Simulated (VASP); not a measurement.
# O (R-3m) in VASP: a series of runs

Runs on O. Level: PBE. Tasks: electric field gradients.

Program: VASP 6.6.1. These are calculated values, not measurements. Logs are shortened: lines on timing, memory, paths and dates and some standing lists are left out, and cuts for length are marked.

## Step 1: The cell of the first run

Symmetry: R-3m, No. 166, trigonal system. Conventional cell: a = 2.847 Å, b = 2.847 Å, c = 10.225 Å, α = 90.00°, β = 90.00°, γ = 120.00°. O (site symmetry 3m) has 1 O at 0.97 Å within 1.3 Å.

## Step 2: Electric field gradients, PBE (shortest bond scaled by 0.82)

Contents of INCAR:

```
SYSTEM = O
ALGO = Normal
EDIFF = 1E-8
ENCUT = 520
GGA = PE
ISIF = 2
ISMEAR = -1
LASPH = .TRUE.
LCHARG = .FALSE.
LEFG = .TRUE.
LREAL = .FALSE.
LWAVE = .FALSE.
NBANDS = 13
NELM = 60
PREC = Accurate
SIGMA = 0.03
```

Contents of KPOINTS:

```
k-points
0
G
  10 10 10
  0 0 0
```

Contents of POSCAR:

```
O
1.0
    1.4233500000      0.8217715057      3.4083000000
   -1.4233500000      0.8217715057      3.4083000000
    0.0000000000     -1.6435430113      3.4083000000
O
2
Direct
    0.0473140000      0.0473140000      0.0473140000
    0.9526860000      0.9526860000      0.9526860000
```

Potentials or basis: VASP PAW PBE potentials, release 64 (O).

Command:

```
> cat potpaw_PBE.64/O/POTCAR > POTCAR
> mpirun -np 1 vasp_std > vasp.out
```

OUTCAR:

```text
SYSTEM = O
   EDIFF = 1E-8
   ENCUT = 520
   GGA = PE
   ISIF = 2
   ISMEAR = -1
   LASPH = .TRUE.
   LREAL = .FALSE.
   NELM = 60
   PREC = Accurate

 ion  position               nearest neighbor table
   1  0.047  0.047  0.047-   2 0.97
   2  0.953  0.953  0.953-   1 0.97

 -----------------------------------------------------------------------------
|                                                                             |
|           W    W    AA    RRRRR   N    N  II  N    N   GGGG   !!!           |
|           W    W   A  A   R    R  NN   N  II  NN   N  G    G  !!!           |
|           W    W  A    A  R    R  N N  N  II  N N  N  G       !!!           |
|           W WW W  AAAAAA  RRRRR   N  N N  II  N  N N  G  GGG   !            |
|           WW  WW  A    A  R   R   N   NN  II  N   NN  G    G                |
|           W    W  A    A  R    R  N    N  II  N    N   GGGG   !!!           |
|                                                                             |
|     The distance between some ions is very small. Please check the          |
|     nearest-neighbor list in the OUTCAR file.                               |
|     I HOPE YOU KNOW WHAT YOU ARE DOING!                                     |
|                                                                             |
 -----------------------------------------------------------------------------

  LATTYP: Found a trigonal (rhomboedric) cell.
 ALAT       =     3.7838792951
 COS(alpha) =     0.7170049371

  Lattice vectors:

 A1 = (   1.4233500000,   0.8217715057,   3.4083000000)
 A2 = (  -1.4233500000,   0.8217715057,   3.4083000000)
 A3 = (   0.0000000000,  -1.6435430113,   3.4083000000)

Analysis of symmetry for initial positions (statically):
=====================================================================
 Subroutine PRICEL returns:
 Original cell was already a primitive cell.

 Routine SETGRP: Setting up the symmetry group for a
 trigonal (rhombohedral) supercell.

 Subroutine GETGRP returns: Found 12 space group operations
 (whereof 12 operations were pure point group operations)
 out of a pool of 12 trial point group operations.

The static configuration has the point symmetry D_3d.

Analysis of symmetry for dynamics (positions and initial velocities):
=====================================================================
 Subroutine PRICEL returns:
 Original cell was already a primitive cell.

 Routine SETGRP: Setting up the symmetry group for a
 trigonal (rhombohedral) supercell.

 Subroutine GETGRP returns: Found 12 space group operations
 (whereof 12 operations were pure point group operations)
 out of a pool of 12 trial point group operations.

The dynamic configuration has the point symmetry D_3d.

 Subroutine INISYM returns: Found 12 space group operations
 (whereof 12 operations are pure point group operations),
 and found     1 'primitive' translations

----------------------------------------------------------------------------------------

                                     Primitive cell

  volume of cell :      23.9195

  direct lattice vectors                    reciprocal lattice vectors
     1.423350000  0.821771506  3.408300000     0.351283943  0.202813879  0.097800467
    -1.423350000  0.821771506  3.408300000    -0.351283943  0.202813879  0.097800467
     0.000000000 -1.643543011  3.408300000     0.000000000 -0.405627758  0.097800467

  length of vectors
     3.783879295  3.783879295  3.783879295     0.417251494  0.417251494  0.417251494

  position of ions in fractional coordinates (direct lattice)
     0.047314000  0.047314000  0.047314000
     0.952686000  0.952686000  0.952686000

  ion indices of the primitive-cell ions
   primitive index   ion index
                 1           1
                 2           2

----------------------------------------------------------------------------------------

 KPOINTS: k-points

Automatic generation of k-mesh.
 Grid dimensions read from file:
 generate k-points for:   10   10   10

 Generating k-lattice:

[... 58 lines left out ...]
   LASPH  =      T    aspherical Exc in radial PAW
   ENCUT  =  520.0 eV  38.22 Ry    6.18 a.u.   7.04  7.04  7.04*2*pi/ulx,y,z
   NELM   =     60;   NELMIN=  2; NELMDL= -5     # of ELM steps
   EDIFF  = 0.1E-07   stopping-criterion for ELM
   LREAL  =      F    real-space projection
   EDIFFG = 0.1E-06   stopping-criterion for IOM
   NSW    =      0    number of steps for IOM
   IBRION =     -1    ionic relax: 0-MD 1-quasi-New 2-CG
   NFREE  =      0    steps in history (QN), initial steepest desc. (CG)
   ISIF   =      2    stress and relaxation
   ISYM   =      2    0-nonsym 1-usesym 2-fastsym
   POTIM  = 0.5000    time-step for ionic-motion
   TEBEG  =    0.0;   TEEND  =   0.0 temperature during run
   PSTRESS=    0.0 pullay stress
   NELECT =      12.0000    total number of electrons
   NUPDOWN=      -1.0000    fix difference up-down
   EMIN   =  10.00;   EMAX   =-10.00  energy-range for DOS
   EFERMI =   0.00;   METHOD = LEGACY
   ISMEAR =    -1;   SIGMA  =   0.03  broadening in eV -4-tet -1-fermi 0-gaus
   EFERMI_NEDOS =   21; number of points for ismear=-14 and -15
   IALGO  =     38    algorithm
   IMIX   =      4    mixing-type and parameters
     AMIX     =   0.40;   BMIX     =  1.00
     AMIX_MAG =   1.60;   BMIX_MAG =  1.00
  volume/ion in A,a.u.               =      11.96        80.71
  Fermi-wavevector in a.u.,A,eV,Ry     =   1.300822  2.458198 23.022943  1.692139
  Thomas-Fermi vector in A             =   2.431996
   LORBIT       =      0    0 simple, 1 ext, 2 COOP (PROOUT), +10 PAW based schemes
   GGA     = PE    functional components
   LHFCALC =     F    Hartree Fock is set to
   AEXX    =    0.0000 exact exchange contribution
   IVDW    =     0    specifies the selected vdW correction
   LEPSILON=     F    determine dielectric tensor
   LRPA    =     F    only Hartree local field effects (RPA)
 non-spin polarized calculation
  energy-cutoff  :      520.00
  volume of cell :       23.92
 maximum number of plane-waves:       654
   NGX = 15   NGY = 15   NGZ = 15

 number of electron      11.9999997 magnetization

 Free energy of the ion-electron system (eV)
  ---------------------------------------------------
  ext. energy  EPLUGINS =         0.00000000
  ---------------------------------------------------
  free energy    TOTEN  =        -4.31008200 eV

  energy without entropy =       -4.30594916  energy(sigma->0) =       -4.30801558

 E-fermi :   2.5467     XC(G=0):  -8.9720

 val. band max:        2.5364171003   @ k =  -0.2000   0.4000   0.2000
 cond. band min:       2.5480440066   @ k =  -0.4000   0.4000   0.4000
 fundamental gap:      0.0116269063
 Fermi energy:         2.5466994295

 k-point     1 :       0.0000    0.0000    0.0000
  band No.  band energies     occupation
      1     -34.0958      2.00000
      2     -12.0233      2.00000
      3      -9.6508      2.00000
      4      -9.6508      2.00000
      5      -9.3699      2.00000
      6       3.2041      0.00000
      7       3.2041      0.00000
      8       8.5981      0.00000
      9      13.6312      0.00000
     10      17.6212      0.00000
     11      20.9979      0.00000
     12      20.9979      0.00000
     13      24.9108      0.00000
[... 354 lines left out ...]
  band No.  band energies     occupation
      1     -33.9435      2.00000
      2     -12.0834      2.00000
      3     -10.9869      2.00000
      4     -10.0545      2.00000
      5      -7.7959      2.00000
      6       1.5075      2.00000
      7       3.0323      0.00000
      8      10.7438      0.00000
      9      14.0600      0.00000
     10      15.4828      0.00000
     11      17.8356      0.00000
     12      21.6679      0.00000
     13      23.2470      0.00000

 [... further k-points ...]

------------------------ aborting loop because EDIFF is reached ----------------------------------------

  FORCE on cell =-STRESS in cart. coord.  units (eV):
  Direction    XX          YY          ZZ          XY          YZ          ZX
  --------------------------------------------------------------------------------------
  -------------------------------------------------------------------------------------
  Total       -1.1618490     -1.1618490     52.5523461      0.0000000      0.0000000      0.0000000
  in kB      -77.8230802    -77.8230802   3520.0662895      0.0000000      0.0000000      0.0000000
  external PRESSURE =    1121.4733764 kB  Pullay stress =       0.0000000 kB

 VOLUME and BASIS-vectors are now :
 -----------------------------------------------------------------------------
  energy-cutoff  :      520.00
  volume of cell :       23.92
      direct lattice vectors                 reciprocal lattice vectors
     1.423350000  0.821771506  3.408300000     0.351283943  0.202813879  0.097800467
    -1.423350000  0.821771506  3.408300000    -0.351283943  0.202813879  0.097800467
     0.000000000 -1.643543011  3.408300000     0.000000000 -0.405627758  0.097800467

 POSITION                                       TOTAL-FORCE (eV/Angst)
 -----------------------------------------------------------------------------------
      0.00000      0.00000      0.48378         0.000000      0.000000     53.812419
      0.00000      0.00000      9.74112         0.000000     -0.000000    -53.812419
 -----------------------------------------------------------------------------------
    total drift:                               -0.000000      0.000000      0.000000

  FREE ENERGIE OF THE ION-ELECTRON SYSTEM (eV)
  ---------------------------------------------------
  free  energy   TOTEN  =        -4.3100820019 eV

  energy  without entropy=       -4.3059491572  energy(sigma->0) =       -4.30801558

 Electric field gradients (V/A^2)
---------------------------------------------------------------------
 ion       V_xx      V_yy      V_zz      V_xy      V_xz      V_yz
---------------------------------------------------------------------
   1     -18.439   -18.439    36.879    -0.000     0.000    -0.000
   2     -18.439   -18.439    36.879     0.000    -0.000    -0.000
---------------------------------------------------------------------

 Electric field gradients after diagonalization (V/A^2)
 (convention: |V_zz| > |V_xx| > |V_yy|)
----------------------------------------------------------------------
 ion       V_xx      V_yy      V_zz     asymmetry (V_yy - V_xx)/ V_zz
----------------------------------------------------------------------
   1     -18.439   -18.439    36.879       0.000
   2     -18.439   -18.439    36.879       0.000
----------------------------------------------------------------------

           NMR quadrupolar parameters

 Cq : quadrupolar parameter    Cq=e*Q*V_zz/h
 eta: asymmetry parameters     (V_yy - V_xx)/ V_zz
 Q  : nuclear electric quadrupole moment in mb (millibarn)
----------------------------------------------------------------------
 ion       Cq(MHz)       eta       Q (mb)
----------------------------------------------------------------------
   1       0.089       0.000       1.000
   2       0.089       0.000       1.000
----------------------------------------------------------------------
```

Run time: 77 s. Hardware: 1 thread of AMD EPYC 7R13, shared host; peak memory 0.13 GiB.

Results:

| Item | Value |
| --- | --- |
| Free energy | -4.3101 eV |
| Pressure | 112.1 GPa |
| Largest force | 53.812 eV/Å |
| Band gap on the k mesh | zero (bands 6 and 7 overlap by 1.44 eV) |
| Largest electric field gradient by atom | O +36.9 V/Å² |

Forces on the atoms (eV/Å):
```
O     0.000   0.000  53.812
O     0.000   0.000 -53.812
```

Electric field gradients, principal values (V/Å²):
```tsv
atom	least	middle	greatest (by size)
1 O	-18.439	-18.439	36.879
2 O	-18.439	-18.439	36.879
```

Caveat: the cell differs from its parent crystal (shortest bond scaled by 0.82); the standard files for N, O and F lose accuracy on very short bonds; spin is off for a triplet molecule; the stress differs along the axes, from -8 to 352 GPa; this functional lacks dispersion, which holds the molecules together, so the pressure and a relaxed volume are unreliable; without QUAD_EFG the Cq values of the log hold for a quadrupole moment of 1 mb, not for the nuclei; forces of over 1 eV/Å act on the atoms, so gaps and moduli don't describe the material at rest.

## Step 3: Electric field gradients, PBE (shortest bond scaled by 0.76)

Contents of INCAR:

```
  PREC = Accurate
  ENCUT = 520
  EDIFF = 1E-8
  ISMEAR = -1
  SIGMA = 0.03
  LREAL = F
  LASPH = T
  NELM = 80
  ALGO = Normal
  ISIF = 2
  LWAVE = F
  LCHARG = F
  GGA = PE
  LEFG = T
  NBANDS = 13
```

Contents of KPOINTS:

```
regular mesh
0
Gamma
  10 10 10
```

Contents of POSCAR:

```
O
1.0
    1.4233500000      0.8217715057      3.4083000000
   -1.4233500000      0.8217715057      3.4083000000
    0.0000000000     -1.6435430113      3.4083000000
O
2
Direct
    0.0438520000      0.0438520000      0.0438520000
    0.9561480000      0.9561480000      0.9561480000
```

Potentials or basis: VASP PAW PBE potentials, release 64 (O).

Command:

```
> cat potpaw_PBE.64/O/POTCAR > POTCAR
> mpirun -np 1 vasp_std > vasp.out
```

OUTCAR:

```text
PREC = Accurate
   ENCUT = 520
   EDIFF = 1E-8
   ISMEAR = -1
   LREAL = F
   LASPH = T
   NELM = 80
   ISIF = 2
   GGA = PE

 ion  position               nearest neighbor table
   1  0.044  0.044  0.044-   2 0.90
   2  0.956  0.956  0.956-   1 0.90

 -----------------------------------------------------------------------------
|                                                                             |
|           W    W    AA    RRRRR   N    N  II  N    N   GGGG   !!!           |
|           W    W   A  A   R    R  NN   N  II  NN   N  G    G  !!!           |
|           W    W  A    A  R    R  N N  N  II  N N  N  G       !!!           |
|           W WW W  AAAAAA  RRRRR   N  N N  II  N  N N  G  GGG   !            |
[... 618 lines left out ...]
---------------------------------------------------------------------
 ion       V_xx      V_yy      V_zz      V_xy      V_xz      V_yz
---------------------------------------------------------------------
   1      -3.222    -3.222     6.443    -0.000    -0.000    -0.000
   2      -3.222    -3.222     6.443     0.000    -0.000    -0.000
---------------------------------------------------------------------

 Electric field gradients after diagonalization (V/A^2)
 (convention: |V_zz| > |V_xx| > |V_yy|)
----------------------------------------------------------------------
 ion       V_xx      V_yy      V_zz     asymmetry (V_yy - V_xx)/ V_zz
----------------------------------------------------------------------
   1      -3.222    -3.222     6.443       0.000
   2      -3.222    -3.222     6.443       0.000
----------------------------------------------------------------------

           NMR quadrupolar parameters

 Cq : quadrupolar parameter    Cq=e*Q*V_zz/h
 eta: asymmetry parameters     (V_yy - V_xx)/ V_zz
 Q  : nuclear electric quadrupole moment in mb (millibarn)
----------------------------------------------------------------------
 ion       Cq(MHz)       eta       Q (mb)
----------------------------------------------------------------------
   1       0.016       0.000       1.000
   2       0.016       0.000       1.000
----------------------------------------------------------------------
```

Run time: 75 s. Hardware: 1 thread of AMD EPYC 7R13, shared host; peak memory 0.13 GiB.

Results:

* Free energy: 0.7522 eV
* Pressure: 179.7 GPa
* Largest force: 92.042 eV/Å
* Band gap on the k mesh: zero (bands 6 and 7 overlap by 1.54 eV)
* Largest electric field gradient by atom: O +6.4 V/Å²

Forces in eV/Å, atoms in the order of the input:
```
O     0.000   0.000  92.042
O     0.000   0.000 -92.042
```

Stress tensor (GPa, compression positive):
```
 -7.97   0.00   0.00
  0.00  -7.97   0.00
  0.00   0.00 555.18
```

Levels at points of the mesh, in eV from the Fermi level:
| k point | band 3 | band 4 | band 5 | band 6 | band 7 | band 8 | band 9 | band 10 |
| --- | --- | --- | --- | --- | --- | --- | --- | --- |
| (0.00, 0.00, 0.00) | -14.76 | -14.76 | -13.04 | 0.72 | 0.72 | 5.12 | 9.69 | 14.48 |
| (0.50, 0.00, 0.00) | -15.04 | -14.81 | -11.61 | -1.02 | 0.19 | 7.18 | 9.01 | 13.95 |
| (0.50, 0.50, 0.00) | -15.10 | -15.08 | -11.22 | -1.67 | 0.64 | 8.34 | 8.90 | 12.11 |
| (0.50, 0.50, 0.50) | -14.78 | -14.78 | -11.74 | 0.90 | 0.90 | 5.47 | 6.32 | 16.66 |

Electric field gradients, principal values (V/Å²):
```csv
atom,least,middle,greatest (by size)
1 O,-3.222,-3.222,6.443
2 O,-3.222,-3.222,6.443
```

Caveat: the cell differs from its parent crystal (shortest bond scaled by 0.76); the standard files for N, O and F lose accuracy on very short bonds; spin is off for a triplet molecule; atoms lie so close that the PAW spheres overlap strongly, which falsifies energies and pressures; the stress differs along the axes, from -8 to 555 GPa; this functional lacks dispersion, which holds the molecules together, so the pressure and a relaxed volume are unreliable; without QUAD_EFG the Cq values of the log hold for a quadrupole moment of 1 mb, not for the nuclei; forces of over 1 eV/Å act on the atoms, so gaps and moduli don't describe the material at rest.

(Continued in part 2 of 2.)
